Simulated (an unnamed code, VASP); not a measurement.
## Cross-check of Au (Gold) between VASP and the unnamed code

Wanted: the spread between two codes on one cell, functional and k mesh. The cell is taken from a series of runs on this material, whose earlier steps may have relaxed, scaled, displaced or heated it; both programs get it as it stands.

Method: plane waves, with VASP 6.6.1 beside it; PBE with D4, in the unnamed code.

### Step 1. The starting structure

It takes space group Fm-3m (No. 225, cubic). Conventional cell: a = 4.070 Å, b = 4.070 Å, c = 4.070 Å, α = 90.00°, β = 90.00°, γ = 90.00°. Nearest to Au lie 12 Au at 2.88 Å.

### Step 2. The unnamed code: relaxation of cell and atoms, PBE with D4

The unnamed code runs on its default PAW (the set named soft_2) files.

The relaxed volume is the usual yardstick between codes: in a stiff, nearly cubic crystal its relative difference is about their pressure difference at one cell divided by the bulk modulus.

input.yaml

```yaml
crystal:
  lattice:
    - [0.0, 2.035, 2.035]
    - [2.035, 0.0, 2.035]
    - [2.035, 2.035, 0.0]
  atoms:
    - { symbol: Au, position: [0.0, 0.0, 0.0] }
kpoints:
  mp_grid: { grid: [17, 17, 17] }
scf:
  occupations: { method: fermi_dirac, width: 0.1 }
hamiltonian:
  xc: pbe
  pseudopotentials: { kind: paw }
  dispersion: d4
output:
  forces: true
  stress: true
relax:
  f_tol: 0.01
  max_steps: 60
  cell: {}
```

Run with:

```bash
$ dft run input.yaml --threads 1 --pin off --max-ram 2048MiB --backend cpu --events-out ev --progress --plain --runs-dir out
```

Numbers of over 12 decimals in the logs are rounded to 6 here.

What it wrote:

```text
Engine: dft, x86_64-unknown-linux-gnu
Pseudopotentials: kind: paw
Pseudopotential: Au, paw, valence charge 19, recommended cutoff 420 eV (normal), Au.paw
Functional definition: PBE
  parameter kappa = 0.804
  parameter beta = 0.066725
  exchange = pbe_x(kappa = kappa, mu = beta*pi^2/3)
  correlation = pbe_c(beta = beta)
Crystal: 1 atoms, lattice volume = 16.855 Å³
Basis set: ecut = 420 eV, 331 PW (Γ), exchange–correlation on 40×40×40 points (8 copies of the dense FFT grid, shifted against one another)
Bands: 14, of which v1, the nominal top of the filled ones, is band 10 counted from 1 (9 counted from 0)
Symmetry: 48 space group operations
Space group: Fm-3m (ITA 225), of the structure as read, at distance tolerance 2.6e-5 Å
k-points: 165 of 4913
Non-local potential: Au, projectors of the file, l = 0: 3, l = 1: 2, l = 2: 2, l = 3: 1
PAW form: soft (Blöchl's): semilocal exchange-correlation on the pseudo side does not see the compensation charge
PAW one-centre angular grid: Au, 590 points (default); XC on 64 Gauss nodes
Initial density: superposition of atomic densities (neutral atoms: chi_scale 0, normalization atom), corrected by the library's trained network
Initial wavefunctions: pseudopotential atomic-orbital guess
Functional: x = pbe(κ = 0.804, μ = 0.219515), c = pbe(β = 0.066725)
SCF iter   1: F=—  HF=-13149.982287 eV  |F-HF|=—  |Δ(HF+E_count)|=         —  Δρ=1.55e-3  dr2=6.29e-5  ethr=1.77e-3  ⟨swp⟩=4.6  Hψ=11603  notcnv=0
preconditioner: auto → none  [metal: Δε(μ)=0.094 eV  Ē_g=16.141 eV  σ=0.100 eV  W_gap=0.22  n_scr=8 (ndim 8)  ℏωp=30.0 eV  f_vac=0.000  D(μ)=0.29/eV (n_scr^D=0)  sad-step TF]
SCF iter   2: F=—  HF=-13149.982670 eV  |F-HF|=—  |Δ(HF+E_count)|=   3.83e-4  Δρ=8.78e-4  dr2=2.43e-5  ethr=3.31e-7  ⟨swp⟩=2.4  Hψ=5180  notcnv=0
SCF iter   3: F=—  HF=-13149.982767 eV  |F-HF|=—  |Δ(HF+E_count)|=   9.70e-5  Δρ=6.76e-5  dr2=3.94e-7  ethr=1.28e-7  ⟨swp⟩=2.0  Hψ=3216  notcnv=0
SCF iter   4: F=—  HF=-13149.982767 eV  |F-HF|=—  |Δ(HF+E_count)|=   2.45e-7  Δρ=3.98e-5  dr2=2.20e-7  ethr=2.07e-9  ⟨swp⟩=2.6  Hψ=3764  notcnv=0
iter 5 did not close the SCF: its close was put off for the readings that it lacked (scf_convergence_deferred on its scf_iter line)
SCF iter   5: F=-13149.982767 eV  HF=-13149.982767 eV  |F-HF|=2.92e-9  |Δ(HF+E_count)|=   6.50e-8  Δρ=6.55e-6  dr2=1.76e-9  ethr=1.16e-9  ⟨swp⟩=2.0  Hψ=3147  notcnv=0
SCF iter   6: F=-13149.982767 eV  HF=-13149.982767 eV  |F-HF|=1.46e-11  |Δ(HF+E_count)|=   3.08e-9  Δρ=8.69e-7  dr2=4.96e-11  ethr=9.25e-12  ⟨swp⟩=1.3  Hψ=6874  notcnv=0
SCF 1 converged in 6 iterations: F = -13149.982767 eV  dr2 = 4.96e-11
  greatest PAW one-centre occupation: 1.000 electrons in one spin orbital (limit 2), on the Au atom at site 0 (counted from 0), in its partial waves of l = 0
relax step   1: F+E_penalty+E_count = -13149.98276726 eV  Δ(F+E_penalty+E_count) = +0.000e0 eV  max|allowed force component| = 0.000e0 eV/Å  Δτ_max = 0.0000 Å  P = +4.738 GPa  Ω = 16.855 Å³  (6 SCF iters, dr2 threshold 1.00e-7 eV, accepted)
[...]
relax step   2: F+E_penalty+E_count = -13149.97092392 eV  Δ(F+E_penalty+E_count) = +1.184e-2 eV  max|allowed force component| = 0.000e0 eV/Å  Δτ_max = 0.0000 Å  P = -6.594 GPa  Ω = 18.147 Å³  energy of the carried Pulay correction = -4.667e-4 eV  (5 SCF iters, dr2 threshold 1.00e-7 eV, rejected (line search))
[...]
relax step   3: F+E_penalty+E_count = -13149.98912317 eV  Δ(F+E_penalty+E_count) = -6.356e-3 eV  max|allowed force component| = 0.000e0 eV/Å  Δτ_max = 0.0000 Å  P = -0.503 GPa  Ω = 17.372 Å³  energy of the carried Pulay correction = -1.910e-4 eV  (7 SCF iters, accepted)
[...]
relax step   4: F+E_penalty+E_count = -13149.98922886 eV  Δ(F+E_penalty+E_count) = -1.057e-4 eV  max|allowed force component| = 0.000e0 eV/Å  Δτ_max = 0.0000 Å  P = +0.003 GPa  Ω = 17.317 Å³  energy of the carried Pulay correction = -1.710e-4 eV  (4 SCF iters, dr2 threshold 1.00e-7 eV, accepted)
[...]
relax step   5: F+E_penalty+E_count = -13149.98939027 eV  Δ(F+E_penalty+E_count) = -1.614e-4 eV  max|allowed force component| = 0.000e0 eV/Å  Δτ_max = 0.0000 Å  P = -0.004 GPa  Ω = 17.317 Å³  stress off target by 3.98e-3 GPa  SCF on the basis re-selected at this cell (its energy is not comparable with the rows above)  (5 SCF iters)
basis re-selected at this cell: Δ(F+E_penalty+E_count) = -1.614e-4 eV, ΔP = -0.007 GPa vs the last step (what re-selecting the basis moved, of the pressure what is left beyond the Pulay correction that the steps carried, after the strain that the cell walked since its last selection, with what the two solves' SCF thresholds leave and, on support functions, any second-order correction that the steps lacked; it is no measure of the basis error at this ecutwfc). This SCF's stress stands 3.98e-3 GPa from its target on what of the cell is left free (relax.cell.stress_tol is 5.00e-2 GPa) and its largest allowed force component is 0.00e0 eV/Å (relax.f_tol is 1.00e-2 eV/Å): [rest of the remark cut]
SCF converged after 5 iterations
Free energy (F): -13149.989390 eV
Harris-Foulkes:  -13149.989390 eV  (|F-HF|=1.82e-12)
Internal energy: -13149.979632 eV  (E = F + TS)
E sigma→0 (E₀):  -13149.984511 eV
Entropy (-TS):   -0.009758 eV (-9.758 meV/atom)
Fermi energy:    20.287613 eV
--- Per-component energies (eV) ---
  E_band       = -213.783449
  E_kinetic    = 604.824063
  E_local      = -1727.928652  (includes V_loc(G=0)·N_el)
  E_nonlocal   = 74.273689
  E_hartree    = 735.927305
  E_xc         = -228.048739
  E_vxc        = -275.297007  (∫ρ·V_xc dr)
  E_paw        = -9706.715931  (= ΣΔE_a)
  E_vpaw       = -361.511701  (= ΣTr[D̂ρ^β])
  E_aug_tail   = 0.001462  (compensation charges beyond the density's cutoff)
  E_ewald      = -2901.644487
  E_disp       = -0.668343  (pairwise vdW)
  E_smearing   = -0.009758  (= −TS)
  E_closure    = -0.000000  (closes the sum)
  Σ components = -13149.989390   (vs F -13149.989390, Δ=0.00e0)
--- Forces (eV/Å), atoms counted from 1 ---
  atom   1  Au    -0.00000000    -0.00000000     0.00000000
  max |Σ_I F_I| component: 2.35e-32 eV/Å
--- Stress (GPa, compression-positive) ---
       -0.003982      -0.000000      -0.000000
       -0.000000      -0.003982      -0.000000
       -0.000000      -0.000000      -0.003982
  P = ⅓ Tr σ = -0.0040 GPa (-0.040 kbar)
--- Relaxed structure (4 steps of the walk, 3 accepted, 1 SCFs on fresh bases) ---
  F+E_penalty+E_count = -13149.98939027 eV   max|allowed force component| = 0.000e0 eV/Å   (the final SCF, on the basis selected at the relaxed cell)
  cell:  # Å, volume = 17.3170 Å³
    - [0, 2.053436, 2.053436]
    - [2.053436, 0, 2.053436]
    - [2.053436, 2.053436, 0]
  atoms:
    - { symbol: Au, position: [0.0, 0.0, 0.0] }
```

It took 13 s on 1 thread of Intel Xeon Platinum 8259CL at 2.50GHz (Skylake/Cascade Lake), shared host; peak memory 0.39 GiB.

Reading the cycles: dr2 is the Hartree energy of the density residual (eV), the measure of convergence; HF is the Harris–Foulkes estimate of the energy, which meets the free energy F at convergence.

### Step 3. VASP: relaxation of cell and atoms, PBE with D4

The same cell, functional, mesh and smearing now go to VASP, with its own data sets.

Lines of VASP's logs that name or quote its potential files are left out.

INCAR

```
SYSTEM = Au
ALGO     = Normal         ! electronic algorithm
EDIFF    = 1E-6           ! SCF threshold, eV
EDIFFG   = -0.01          ! ionic threshold
ENCUT    = 600            ! plane-wave cutoff, eV
GGA      = PE             ! functional
IBRION   = 2              ! ionic algorithm
ISIF     = 3              ! what is computed and relaxed
ISMEAR   = -1             ! smearing method
IVDW     = 13             ! dispersion correction
LASPH    = .TRUE.         ! aspherical terms in the spheres
LCHARG   = .FALSE.        ! write CHGCAR
LREAL    = .FALSE.        ! projectors in reciprocal space
LWAVE    = .FALSE.        ! write WAVECAR
NELM     = 100            ! most SCF steps
NSW      = 80             ! ionic steps
PREC     = Accurate       ! precision mode
SIGMA    = 0.1            ! smearing width, eV
```

POSCAR

```
Au
1.0
    0.0000000000      2.0350000000      2.0350000000
    2.0350000000      0.0000000000      2.0350000000
    2.0350000000      2.0350000000      0.0000000000
Au
1
Direct
    0.0000000000      0.0000000000      0.0000000000
```

KPOINTS

```
k-points
0
G
  17 17 17
  0 0 0
```

The projector-augmented-wave data sets are Au (PBE family, release 64).

Run with:

```bash
$ mpirun -np 1 vasp_std > vasp.out
```

What it wrote:

```text
[banner, memory and clock lines left out]
POSCAR found type information on POSCAR Au
 POSCAR found :  1 types and       1 ions
 LDA part: xc-table for (Slater+PW92), standard interpolation
 POSCAR, INCAR and KPOINTS ok, starting setup
 FFT: planning ... GRIDC
 FFT: planning ... GRID_SOFT
 FFT: planning ... GRID
 WAVECAR not read
 entering main loop
N       E                     dE             d eps       ncg     rms          rms(c)
DAV:   1     0.492502303984E+02    0.49250E+02   -0.63658E+03  3106   0.124E+03
DAV:   2    -0.303593642496E+01   -0.52286E+02   -0.49712E+02  3091   0.217E+02
DAV:   3    -0.345839036309E+01   -0.42245E+00   -0.42170E+00  3481   0.210E+01
DAV:   4    -0.345952760065E+01   -0.11372E-02   -0.11372E-02  3474   0.115E+00
DAV:   5    -0.345953495338E+01   -0.73527E-05   -0.73530E-05  3372   0.878E-02    0.972E+00
DAV:   6    -0.321370502400E+01    0.24583E+00   -0.77091E-01  3031   0.869E+00    0.614E+00
DAV:   7    -0.319364977174E+01    0.20055E-01   -0.82399E-02  3189   0.281E+00    0.279E+00
DAV:   8    -0.319136135495E+01    0.22884E-02   -0.21425E-03  3157   0.487E-01    0.240E-01
DAV:   9    -0.319135092029E+01    0.10435E-04   -0.67794E-06  3288   0.300E-02    0.151E-02
DAV:  10    -0.319135653670E+01   -0.56164E-05   -0.24823E-06  3249   0.206E-02    0.207E-03
DAV:  11    -0.319135648052E+01    0.56184E-07   -0.35955E-08  1560   0.185E-03
   1 F= -.38765840E+01 E0= -.38718569E+01  d E =-.387658E+01
       N       E                     dE             d eps       ncg     rms          rms(c)
DAV:   1    -0.379160403203E+01   -0.60025E+00   -0.11957E+01  3028   0.390E+01    0.486E+00
DAV:   2    -0.325002088348E+01    0.54158E+00   -0.17568E+00  2995   0.130E+01    0.230E+00
DAV:   3    -0.322459753321E+01    0.25423E-01   -0.11408E-01  3073   0.312E+00    0.172E+00
DAV:   4    -0.322428346055E+01    0.31407E-03   -0.30071E-03  3168   0.497E-01    0.273E-01
DAV:   5    -0.322434053124E+01   -0.57071E-04   -0.31568E-04  3504   0.122E-01    0.903E-03
DAV:   6    -0.322434927661E+01   -0.87454E-05   -0.58160E-06  3234   0.276E-02    0.288E-03
DAV:   7    -0.322434918452E+01    0.92092E-07   -0.67305E-08  1536   0.249E-03
   2 F= -.38677866E+01 E0= -.38626691E+01  d E =0.879739E-02
       N       E                     dE             d eps       ncg     rms          rms(c)
DAV:   1    -0.343513015311E+01   -0.21078E+00   -0.45580E+00  3028   0.238E+01    0.282E+00
DAV:   2    -0.322199018747E+01    0.21314E+00   -0.73723E-01  2999   0.827E+00    0.956E-01
DAV:   3    -0.321348275747E+01    0.85074E-02   -0.41540E-02  3057   0.186E+00    0.720E-01
DAV:   4    -0.321367944205E+01   -0.19668E-03   -0.21118E-03  3157   0.400E-01    0.139E-01
DAV:   5    -0.321363542066E+01    0.44021E-04   -0.47761E-05  3080   0.717E-02    0.123E-02
DAV:   6    -0.321364008104E+01   -0.46604E-05   -0.10729E-06  3125   0.100E-02    0.129E-03
DAV:   7    -0.321364033354E+01   -0.25251E-06   -0.79134E-08  1487   0.315E-03
   3 F= -.38825531E+01 E0= -.38776684E+01  d E =-.596913E-02
[... lines that VASP prints between these steps are left out, but for these:]
 reached required accuracy - stopping structural energy minimisation
```

From OUTCAR (step 3):

```text
 ion  position               nearest neighbor table
   1  0.000  0.000  0.000-

----------------------------------------------------------------------------------------

  volume of cell :      16.8548

  direct lattice vectors                    reciprocal lattice vectors
     0.000000000  2.035000000  2.035000000    -0.245700246  0.245700246  0.245700246
     2.035000000  0.000000000  2.035000000     0.245700246 -0.245700246  0.245700246
     2.035000000  2.035000000  0.000000000     0.245700246  0.245700246 -0.245700246

 Following reciprocal coordinates:
            Coordinates               Weight
  0.000000  0.000000  0.000000      1.000000
  0.058824  0.000000  0.000000      8.000000
  0.117647  0.000000  0.000000      8.000000
  0.176471  0.000000  0.000000      8.000000
  0.235294  0.000000  0.000000      8.000000
  0.294118  0.000000  0.000000      8.000000
  0.352941  0.000000  0.000000      8.000000
  0.411765  0.000000  0.000000      8.000000
  0.470588  0.000000  0.000000      8.000000
  0.058824  0.058824  0.000000      6.000000
  0.117647  0.058824  0.000000     24.000000
  0.176471  0.058824  0.000000     24.000000
  0.235294  0.058824  0.000000     24.000000
  0.294118  0.058824  0.000000     24.000000
  0.352941  0.058824  0.000000     24.000000
  0.411765  0.058824  0.000000     24.000000
  0.470588  0.058824  0.000000     24.000000
 -0.470588  0.058824  0.000000     24.000000
 -0.411765  0.058824  0.000000     24.000000
 -0.352941  0.058824  0.000000     24.000000
 -0.294118  0.058824  0.000000     24.000000
 -0.235294  0.058824  0.000000     24.000000
 -0.176471  0.058824  0.000000     24.000000
 -0.117647  0.058824  0.000000     24.000000
 [... further k-points ...]
   k-points           NKPTS =    165   k-points in BZ     NKDIM =    165   number of bands    NBANDS=      9
   number of dos      NEDOS =    301   number of ions     NIONS =      1
   total plane-waves  NPLWV =  13824
   dimension x,y,z NGX =    24 NGY =   24 NGZ =   24
   dimension x,y,z NGXF=    48 NGYF=   48 NGZF=   48
   ions per type =               1
[...]
band No.  band energies     occupation
      1       1.1560      2.00000
      2       4.4338      2.00000
      3       4.8930      2.00000
      4       4.8930      2.00000
      5       6.1888      2.00000
      6       6.1888      2.00000
      7      20.8712      0.00000
      8      24.8777      0.00000
      9      29.0435      0.00000

 k-point     6 :       0.2941    0.0000    0.0000
  band No.  band energies     occupation
      1       1.6851      2.00000
      2       4.8165      2.00000
      3       4.8278      2.00000
      4       4.8278      2.00000
      5       6.4651      2.00000
      6       6.4651      2.00000
      7      18.5616      0.00000
      8      24.4593      0.00000
      9      28.5473      0.00000

 k-point     7 :       0.3529    0.0000    0.0000
  band No.  band energies     occupation
      1       1.9591      2.00000
      2       4.7248      2.00000
      3       4.7248      2.00000
      4       5.6910      2.00000
      5       6.7902      2.00000
      6       6.7902      2.00000
      7      16.2531      0.00000
      8      23.9106      0.00000
      9      27.5854      0.00000

 k-point     8 :       0.4118    0.0000    0.0000
  band No.  band energies     occupation
      1       2.0383      2.00000
      2       4.6337      2.00000
      3       4.6337      2.00000
      4       6.9338      2.00000
      5       7.0713      2.00000
      6       7.0713      2.00000
      7      14.1084      0.00000
      8      23.4759      0.00000
      9      26.7604      0.00000

 [... further k-points ...]

------------------------ aborting loop because EDIFF is reached ----------------------------------------

  DFT-D4 for vdW energy calculation

  Edisp (eV):   -0.66891

  FORCE on cell =-STRESS in cart. coord.  units (eV):
  Direction    XX          YY          ZZ          XY          YZ          ZX
  --------------------------------------------------------------------------------------
  augment    67.72830    67.72830    67.72830     0.00001     0.00001     0.00001
  -------------------------------------------------------------------------------------
  Total      -0.00411    -0.00411    -0.00411     0.00000     0.00000     0.00000
  in kB      -0.38062    -0.38062    -0.38062     0.00000     0.00000     0.00000
  external pressure =       -0.38 kB  Pullay stress =        0.00 kB

 VOLUME and BASIS-vectors are now :
 -----------------------------------------------------------------------------
  energy-cutoff  :      600.00
  volume of cell :       17.30
      direct lattice vectors                 reciprocal lattice vectors
    -0.000000000  2.052712233  2.052712233    -0.243580173  0.243580173  0.243580173
     2.052712233  0.000000000  2.052712233     0.243580173 -0.243580173  0.243580173
     2.052712233  2.052712233 -0.000000000     0.243580173  0.243580173 -0.243580173

 POSITION                                       TOTAL-FORCE (eV/Angst)
 -----------------------------------------------------------------------------------
      0.00000      0.00000      0.00000         0.000000      0.000000     -0.000000
 -----------------------------------------------------------------------------------
    total drift:                               -0.000000      0.000000      0.000000

  FREE ENERGIE OF THE ION-ELECTRON SYSTEM (eV)
  ---------------------------------------------------
  free  energy   TOTEN  =        -3.8825530957 eV

  energy  without entropy=       -3.8727837166  energy(sigma->0) =       -3.87766841

 reached required accuracy - stopping structural energy minimisation

[... 16 further parts left out ...]
```

CONTCAR:

```
Au
   1.00000000000000
    -0.0000000000000000    2.0527122326227509    2.0527122326227509
     2.0527122326227509    0.0000000000000000    2.0527122326227509
     2.0527122326227509    2.0527122326227509   -0.0000000000000000
  Au
     1
Direct
     0.0000000000000000    0.0000000000000000    0.0000000000000000
```

This run has no spin polarisation. Its electron count is odd, so without a moment it is a metal by construction. Dispersion corrections of this kind ignore metallic screening and tend to overbind metals.

### Step 4. Differences

Known differences besides the potentials themselves: the data sets hold 19 valence electrons in the unnamed code (on its default PAW (the set named soft_2) files) and 11 in VASP; the cutoff is 420 eV in the unnamed code and 600 eV in VASP; the unnamed code adds a Pulay correction to the stress that steers its cell, VASP none. Total energies have different zeros and are not compared.

Compared:

| quantity | unnamed code | VASP | difference |
| --- | --- | --- | --- |
| volume (Å³) | 17.32 | 17.30 | +0.11 % |
| edge a after relaxation, in the typed setting (Å) | 2.904 | 2.903 | +0.03 % |

### Step 5. What came out

```json
{
 "difference in volume (relaxation of cell and atoms, PBE with D4)": "0.11 %"
}
```

What this shows: The difference in volume is 0.11 % (relaxation of cell and atoms, PBE with D4), within the 1.2 % picked in this series as the mark of a large difference, as far as the stopping tolerances let one tell. The data sets hold unlike numbers of valence electrons (19 in the unnamed code and 11 in VASP), so part of the differences may come from the potentials. Such differences can come from data sets, numerical settings and the points named under the comparisons, not from the functional's error against experiment.

[Lines on the potential files, build, host, timing and source positions are cut from VASP's logs without a mark.]

[Logs are printed without paths, hosts, clocks, repeated set-up lines and the standing remarks that a program may print on its own settings, such as how far it seeks lower states.]

[Hosts, paths, dates, database ids (printed as entryN), source tags and the programs' standing remarks are cut or masked in the printed files.]

[VASP runs that did not converge can be left out without a line of their own.]
